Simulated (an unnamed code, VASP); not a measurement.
# Cross-check of ZrS3 between VASP and the unnamed code

Aim: how closely do two programs agree when they are given the same cell, functional and k mesh? The structure shown is the start of the unnamed-code relaxation below; VASP solves that cell, so the two are compared at the walk's first step.

Calculated with the unnamed code; plane waves, with VASP 6.6.1 beside it; PBEsol with D3(BJ).

### Step 1. The structure

The cell holds 8 atoms: 6 S and 2 Zr. Its edges and angles: a = 5.178 Å, b = 3.652 Å, c = 20.912 Å, α = 90.0°, β = 90.0°, γ = 90.0°. It derives from ZrS3. As first built, before any earlier steps moved the atoms or strained the cell (in the runner's words): kind sheets cut from a layered crystal; sheets 1. Vacuum lies along c.

### Step 2. The unnamed code: relaxation, PBEsol with D3(BJ)

The unnamed code runs on its default PAW (the set named soft_2) files.

The two programs are compared at the cell with which this relaxation starts, whose forces are those of its first step.

Input file input.yaml:

```yaml
crystal:
  lattice:
    - [5.178484273, 0.0, 0.0]
    - [0.0, 3.65162466, 0.0]
    - [0.0, 0.0, 20.9120110882]
  atoms:
    - { symbol: S, position: [0.936644859, 0.25, 0.641354437] }
    - { symbol: S, position: [0.334358237, 0.25, 0.641231533] }
    - { symbol: Zr, position: [0.135204167, 0.75, 0.566202091] }
    - { symbol: S, position: [0.635296352, 0.75, 0.523026102] }
    - { symbol: S, position: [0.135250859, 0.25, 0.476973898] }
    - { symbol: Zr, position: [0.635343044, 0.25, 0.433797909] }
    - { symbol: S, position: [0.436188974, 0.75, 0.358768467] }
    - { symbol: S, position: [0.833902352, 0.75, 0.358645563] }
kpoints:
  mp_grid: { grid: [4, 6, 1] }
scf:
  occupations: { method: fermi_dirac, width: 0.02 }
  n_extra_bands: 8
hamiltonian:
  xc: pbesol
  pseudopotentials: { kind: paw }
  dispersion: d3bj
output:
  forces: true
  write_potential: true
  volumetric_format: []
relax:
  f_tol: 0.03
  max_steps: 45
  cell: { fix: [c, alpha, beta] }
```

Run with:

```console
> dft run input.yaml --threads 2 --pin off --max-ram 4096MiB --backend cpu --events-out ev --progress --plain --runs-dir out
```

Numbers of over 12 decimals in the logs are rounded to 6 here.

What it wrote:

```text
scf.n_extra_bands = 8 over 30 filled bands (N_el = 60.0): the run solves 38 bands
Engine: dft, aarch64-unknown-linux-gnu
Pseudopotentials: kind: paw
Pseudopotential: S, paw, valence charge 6, recommended cutoff 420 eV (normal), S.paw
Pseudopotential: Zr, paw, valence charge 12, recommended cutoff 420 eV (normal), Zr.paw
Functional definition: PBEsol
  exchange = pbesol_x
  correlation = pbesol_c
Crystal: 8 atoms, lattice volume = 395.444 Å³
Basis set: ecut = 420 eV, 7713 PW (Γ), exchange–correlation on 72×50×288 points (8 copies of the dense FFT grid, shifted against one another)
Bands: 38, of which v1, the nominal top of the filled ones, is band 30 counted from 1 (29 counted from 0)
Symmetry: 4 space group operations
Space group: P21/m (ITA 11), of the structure as read, at distance tolerance 7.3e-5 Å
k-points: 12 of 24
Non-local potential: S, projectors of the file, l = 0: 2, l = 1: 2, l = 2: 2
Non-local potential: Zr, projectors of the file, l = 0: 3, l = 1: 2, l = 2: 2, l = 3: 2
PAW form: soft (Blöchl's): semilocal exchange-correlation on the pseudo side does not see the compensation charge
PAW frozen core: S, regenerated for the run's functional, and the local potential with it (the file was generated under x = pbe(κ = 0.804, μ = 0.219515), c = pbe(β = 0.066725))
PAW frozen core: Zr, regenerated for the run's functional, and the local potential with it (the file was generated under x = pbe(κ = 0.804, μ = 0.219515), c = pbe(β = 0.066725))
PAW one-centre angular grid: S, 110 points (default); XC on 64 Gauss nodes
PAW one-centre angular grid: Zr, 590 points (default); XC on 64 Gauss nodes
Initial density: superposition of atomic densities (neutral atoms: chi_scale 0, normalization atom), corrected by the library's trained network
Initial wavefunctions: pseudopotential atomic-orbital guess
Functional: x = pbesol(κ = 0.804, μ = 0.123457), c = pbesol(β = 0.046)
SCF iter   1: F=—  HF=-13578.807372 eV  |F-HF|=—  |Δ(HF+E_count)|=         —  Δρ=4.61e-3  dr2=2.59e-1  ethr=1.77e-3  ⟨swp⟩=8.7  Hψ=2349  notcnv=0  defer=1
preconditioner: auto → Resta (q_TF=auto, 1.993 Å⁻¹)  ε∞=3.2  [insulator: Δε(μ)=1.028 eV  Ē_g=8.325 eV  σ=0.020 eV  W_gap=1.00  n_scr=48 (ndim 8)  ℏωp=12.4 eV  f_vac=0.554  D(μ)=0.00/eV (n_scr^D=0)  ε∞_Penn≈3.2  vacuum switching on, ρ_ref=5.0e-3 e/Å³]
SCF iter   2: F=—  HF=-13578.781040 eV  |F-HF|=—  |Δ(HF+E_count)|=   2.63e-2  Δρ=2.24e-3  dr2=4.25e-2  ethr=4.32e-4  ⟨swp⟩=3.1  Hψ=821  notcnv=0  defer=29
SCF iter   3: F=—  HF=-13578.775899 eV  |F-HF|=—  |Δ(HF+E_count)|=   5.14e-3  Δρ=1.12e-3  dr2=4.67e-3  ethr=7.08e-5  ⟨swp⟩=2.4  Hψ=682  notcnv=0  defer=29
SCF iter   4: F=—  HF=-13578.776929 eV  |F-HF|=—  |Δ(HF+E_count)|=   1.03e-3  Δρ=1.87e-4  dr2=2.29e-4  ethr=7.78e-6  ⟨swp⟩=2.5  Hψ=848  notcnv=0  defer=29
SCF iter   5: F=—  HF=-13578.776982 eV  |F-HF|=—  |Δ(HF+E_count)|=   5.24e-5  Δρ=5.46e-5  dr2=2.84e-5  ethr=3.82e-7  ⟨swp⟩=2.6  Hψ=801  notcnv=0  defer=29
SCF iter   6: F=—  HF=-13578.776922 eV  |F-HF|=—  |Δ(HF+E_count)|=   6.02e-5  Δρ=2.08e-5  dr2=3.03e-6  ethr=4.73e-8  ⟨swp⟩=2.0  Hψ=648  notcnv=0  defer=29
SCF iter   7: F=—  HF=-13578.776922 eV  |F-HF|=—  |Δ(HF+E_count)|=   7.53e-7  Δρ=1.03e-5  dr2=8.22e-7  ethr=5.05e-9  ⟨swp⟩=2.2  Hψ=731  notcnv=0  defer=29
SCF iter   8: F=-13578.776922 eV  HF=-13578.776922 eV  |F-HF|=2.03e-9  |Δ(HF+E_count)|=  7.28e-11  Δρ=2.21e-6  dr2=3.13e-8  ethr=1.67e-10  ⟨swp⟩=8.4  Hψ=3548  notcnv=0
SCF 1 converged in 8 iterations: F = -13578.776922 eV  dr2 = 3.13e-8
  greatest PAW one-centre occupation: 0.996 electrons in one spin orbital (limit 2), on the Zr atom at site 5 (counted from 0), in its partial waves of l = 0
relax step   1: F+E_penalty+E_count = -13578.77692241 eV  Δ(F+E_penalty+E_count) = +0.000e0 eV  max|allowed force component| = 2.665e-1 eV/Å  Δτ_max = 0.0000 Å  P = -1.697 GPa  Ω = 395.444 Å³  fix = [c, alpha, beta]  reactions: c -1.412 GPa; beta +0.003 GPa/rad  (8 SCF iters, dr2 threshold 1.00e-7 eV, accepted)
Crystal: 8 atoms, lattice volume = 369.432 Å³
Basis set: ecut = 420 eV, 7235 PW (Γ), exchange–correlation on 72×50×288 points (8 copies of the dense FFT grid, shifted against one another)
Initial density: handed on by an earlier stage of this run
Initial wavefunctions: those handed on with the density
iter 1 solved again at ethr=1.04e-3 eV; its pass at ethr=3.10e-3 eV (dr2=6.27e-1 eV) is discarded
SCF iter   1: F=—  HF=-13578.715061 eV  |F-HF|=—  |Δ(HF+E_count)|=         —  Δρ=1.06e-2  dr2=6.34e-1  ethr=1.04e-3  ⟨swp⟩=1.7  Hψ=2926  notcnv=0
preconditioner: auto → Resta (q_TF=auto, 2.015 Å⁻¹)  ε∞=3.2  [insulator: Δε(μ)=0.696 eV  Ē_g=8.690 eV  σ=0.020 eV  W_gap=1.00  n_scr=48 (ndim 8)  ℏωp=12.8 eV  f_vac=0.572  D(μ)=0.00/eV (n_scr^D=0)  ε∞_Penn≈3.2  vacuum switching on, ρ_ref=5.5e-3 e/Å³]
[...]
Initial wavefunctions: pseudopotential atomic-orbital guess (no wavefunctions were taken with the density)
iter 1 solved again at ethr=7.58e-7 eV; its pass at ethr=3.10e-3 eV (dr2=4.55e-4 eV) is discarded
SCF iter   1: F=—  HF=-13578.936853 eV  |F-HF|=—  |Δ(HF+E_count)|=         —  Δρ=2.25e-5  dr2=2.23e-7  ethr=7.58e-7  ⟨swp⟩=3.8  Hψ=3694  notcnv=0
eigensolver tolerance schedule: the retry pair's looser diagonalisation over-reported the residual by 2040.70 of it (diagonalisation noise at 1.00 of the residual, at the tolerance the schedule requests for it); recorded, not acted on — ethr = c·dr2/N_el stays at c = 1.0e-1
preconditioner: auto → Resta (q_TF=auto, 2.010 Å⁻¹)  ε∞=3.2  [insulator: Δε(μ)=0.918 eV  Ē_g=8.585 eV  σ=0.020 eV  W_gap=1.00  n_scr=48 (ndim 8)  ℏωp=12.7 eV  f_vac=0.556  D(μ)=0.00/eV (n_scr^D=0)  ε∞_Penn≈3.2  vacuum switching on, ρ_ref=5.3e-3 e/Å³]
SCF iter   2: F=—  HF=-13578.937216 eV  |F-HF|=—  |Δ(HF+E_count)|=   3.62e-4  Δρ=1.15e-5  dr2=5.25e-8  ethr=3.71e-10  ⟨swp⟩=3.4  Hψ=1120  notcnv=0
SCF iter   3: F=—  HF=-13578.937216 eV  |F-HF|=—  |Δ(HF+E_count)|=   1.64e-7  Δρ=1.84e-6  dr2=7.72e-9  ethr=8.74e-11  ⟨swp⟩=3.0  Hψ=857  notcnv=0
SCF iter   4: F=—  HF=-13578.937216 eV  |F-HF|=—  |Δ(HF+E_count)|=   1.99e-9  Δρ=3.11e-7  dr2=2.85e-10  ethr=1.29e-11  ⟨swp⟩=2.0  Hψ=694  notcnv=0
SCF iter   5: F=—  HF=-13578.937216 eV  |F-HF|=—  |Δ(HF+E_count)|=  6.55e-11  Δρ=1.29e-7  dr2=8.39e-11  ethr=1.00e-12  ⟨swp⟩=9.0  Hψ=2671  notcnv=0
SCF iter   6: F=-13578.937216 eV  HF=-13578.937216 eV  |F-HF|=0.00e0  |Δ(HF+E_count)|=  3.64e-12  Δρ=6.74e-8  dr2=4.55e-11  ethr=1.00e-12  ⟨swp⟩=7.0  Hψ=2298  notcnv=0
SCF 6 converged in 6 iterations: F = -13578.937216 eV  dr2 = 4.55e-11
relax step   6: F+E_penalty+E_count = -13578.93721574 eV  Δ(F+E_penalty+E_count) = +6.687e-4 eV  max|allowed force component| = 3.856e-3 eV/Å  Δτ_max = 0.0000 Å  P = -0.003 GPa  Ω = 375.164 Å³  fix = [c, alpha, beta]  reactions: c -0.005 GPa; beta +0.000 GPa/rad  stress off target by 2.51e-3 GPa on what of the cell is left free  SCF on the basis re-selected at this cell (its energy is not comparable with the rows above)  (6 SCF iters)
basis re-selected at this cell: Δ(F+E_penalty+E_count) = +6.687e-4 eV, ΔP = -0.001 GPa vs the last step (what re-selecting the basis moved, of the pressure what is left beyond the Pulay correction that the steps carried, after the strain that the cell walked since its last selection, with what the two solves' SCF thresholds leave and, on support functions, any second-order correction that the steps lacked; it is no measure of the basis error at this ecutwfc). The dense FFT grid was sized anew with the basis: this SCF ran on 36×24×144 points, the steps before it on 36×25×144, so part of this shift can come from that change (see relax.cell in the input reference). [rest of the remark cut]
WARN: The output density's exchange-correlation potential varies sharply where the density is thin. Do not read a vacuum level from v_tot or v_xc, or from such a field of the output density. On a cell that repeats whose density bears no net charge and no dipole along the vacuum's axis use v_es (v_loc + v_h of the components); under efield.dipole_correction with no amplitude use v_es + v_field, which holds any externa [...]
SCF converged after 6 iterations
Free energy (F): -13578.937216 eV
Harris-Foulkes:  -13578.937216 eV  (|F-HF|=0.00e0)
Internal energy: -13578.937216 eV  (E = F + TS)
E sigma→0 (E₀):  -13578.937216 eV
Fermi energy:    0.487024 eV
--- Per-component energies (eV) ---
  E_band       = -746.254351
  E_kinetic    = 1313.410449
  E_local      = -28902.710601  (includes V_loc(G=0)·N_el)
  E_nonlocal   = 332.387995
  E_hartree    = 13806.272790
  E_xc         = -901.844711
  E_vxc        = -910.281482  (∫ρ·V_xc dr)
  E_paw        = -9304.155866  (= ΣΔE_a)
  E_vpaw       = -191.606786  (= ΣTr[D̂ρ^β])
  E_aug_tail   = 0.000056  (compensation charges beyond the density's cutoff)
  E_ewald      = 10079.046623
  E_disp       = -2.047088  (pairwise vdW)
  E_core_change = 0.703137  (= ΣΔE_core)
  E_smearing   = -0.000000  (= −TS)
  E_closure    = -0.000000  (closes the sum)
  Σ components = -13578.937216   (vs F -13578.937216, Δ=0.00e0)
--- Forces (eV/Å), atoms counted from 1 ---
  atom   1  S     -0.00174867    -0.00000000     0.00065204
  atom   2  S      0.00159785     0.00000000     0.00145925
  atom   3  Zr     0.00017988    -0.00000000     0.00054679
  atom   4  S     -0.00006418     0.00000000    -0.00385563
  atom   5  S      0.00006418    -0.00000000     0.00385563
  atom   6  Zr    -0.00017988     0.00000000    -0.00054679
  atom   7  S     -0.00159785    -0.00000000    -0.00145925
  atom   8  S      0.00174867     0.00000000    -0.00065204
  max |Σ_I F_I| component: 4.34e-19 eV/Å
--- Stress (GPa, compression-positive) ---
       -0.001059      -0.000000      -0.000194
       -0.000000      -0.002514      -0.000000
       -0.000194      -0.000000      -0.005443
  P = ⅓ Tr σ = -0.0030 GPa (-0.030 kbar)
--- Band table (eV; the first three rows and the last of 12) ---
  k-point 0: bands = [... 26 lower, -0.4034, -0.3423, -0.1280, -0.0525, 0.9391, 1.5293, 3.5176, 3.5823, ... 4 higher]
  k-point 1: bands = [... 26 lower, -0.8258, -0.5681, -0.5069, -0.4485, 1.6668, 2.2388, 3.5071, 3.6584, ... 4 higher]
  k-point 2: bands = [... 26 lower, -1.4520, -1.4395, -0.7945, -0.6723, 2.8224, 2.9664, 3.5413, 3.8314, ... 4 higher]
  k-point 11: bands = [... 26 lower, -1.6178, -1.6178, -1.0678, -1.0678, 1.5463, 1.5463, 3.2668, 3.2668, ... 4 higher]
--- Relaxed structure (5 steps of the walk, 4 accepted, 1 SCFs on fresh bases) ---
  F+E_penalty+E_count = -13578.93721574 eV   max|allowed force component| = 3.856e-3 eV/Å   (the final SCF, on the basis selected at the relaxed cell)
  cell:  # Å, volume = 375.1641 Å³
    - [5.025114, 0.0, 0]
    - [0.0, 3.570093, 0.0]
    - [0, 0.0, 20.9120110882]
  atoms:
    - { symbol: S, position: [0.928291, 0.25, 0.639865] }
    - { symbol: S, position: [0.342420, 0.25, 0.639821] }
    - { symbol: Zr, position: [0.135271, 0.75, 0.565623] }
    - { symbol: S, position: [0.635280, 0.75, 0.523593] }
    - { symbol: S, position: [0.135267, 0.25, 0.476407] }
    - { symbol: Zr, position: [0.635276, 0.25, 0.434377] }
    - { symbol: S, position: [0.428128, 0.75, 0.360179] }
    - { symbol: S, position: [0.842256, 0.75, 0.360135] }
```

Wall time 43 s (2 threads of Arm Neoverse V1, shared host); peak memory 0.67 GiB.

In the SCF lines HF is the Harris–Foulkes energy and dr2 the Hartree energy of the density residual, in eV; the loop may stop once dr2 is under the threshold and the program's other checks hold. Hψ counts applications of the Hamiltonian.

[end of part 1 of 2]

[Lines on the potential files, build, host, timing and source positions are cut from VASP's logs without a mark.]

[Logs are printed without paths, hosts, clocks, repeated set-up lines and the standing remarks that a program may print on its own settings, such as how far it seeks lower states.]

[Hosts, paths, dates, database ids (printed as entryN), source tags and the programs' standing remarks are cut or masked in the printed files.]

[VASP runs that did not converge can be left out without a line of their own.]
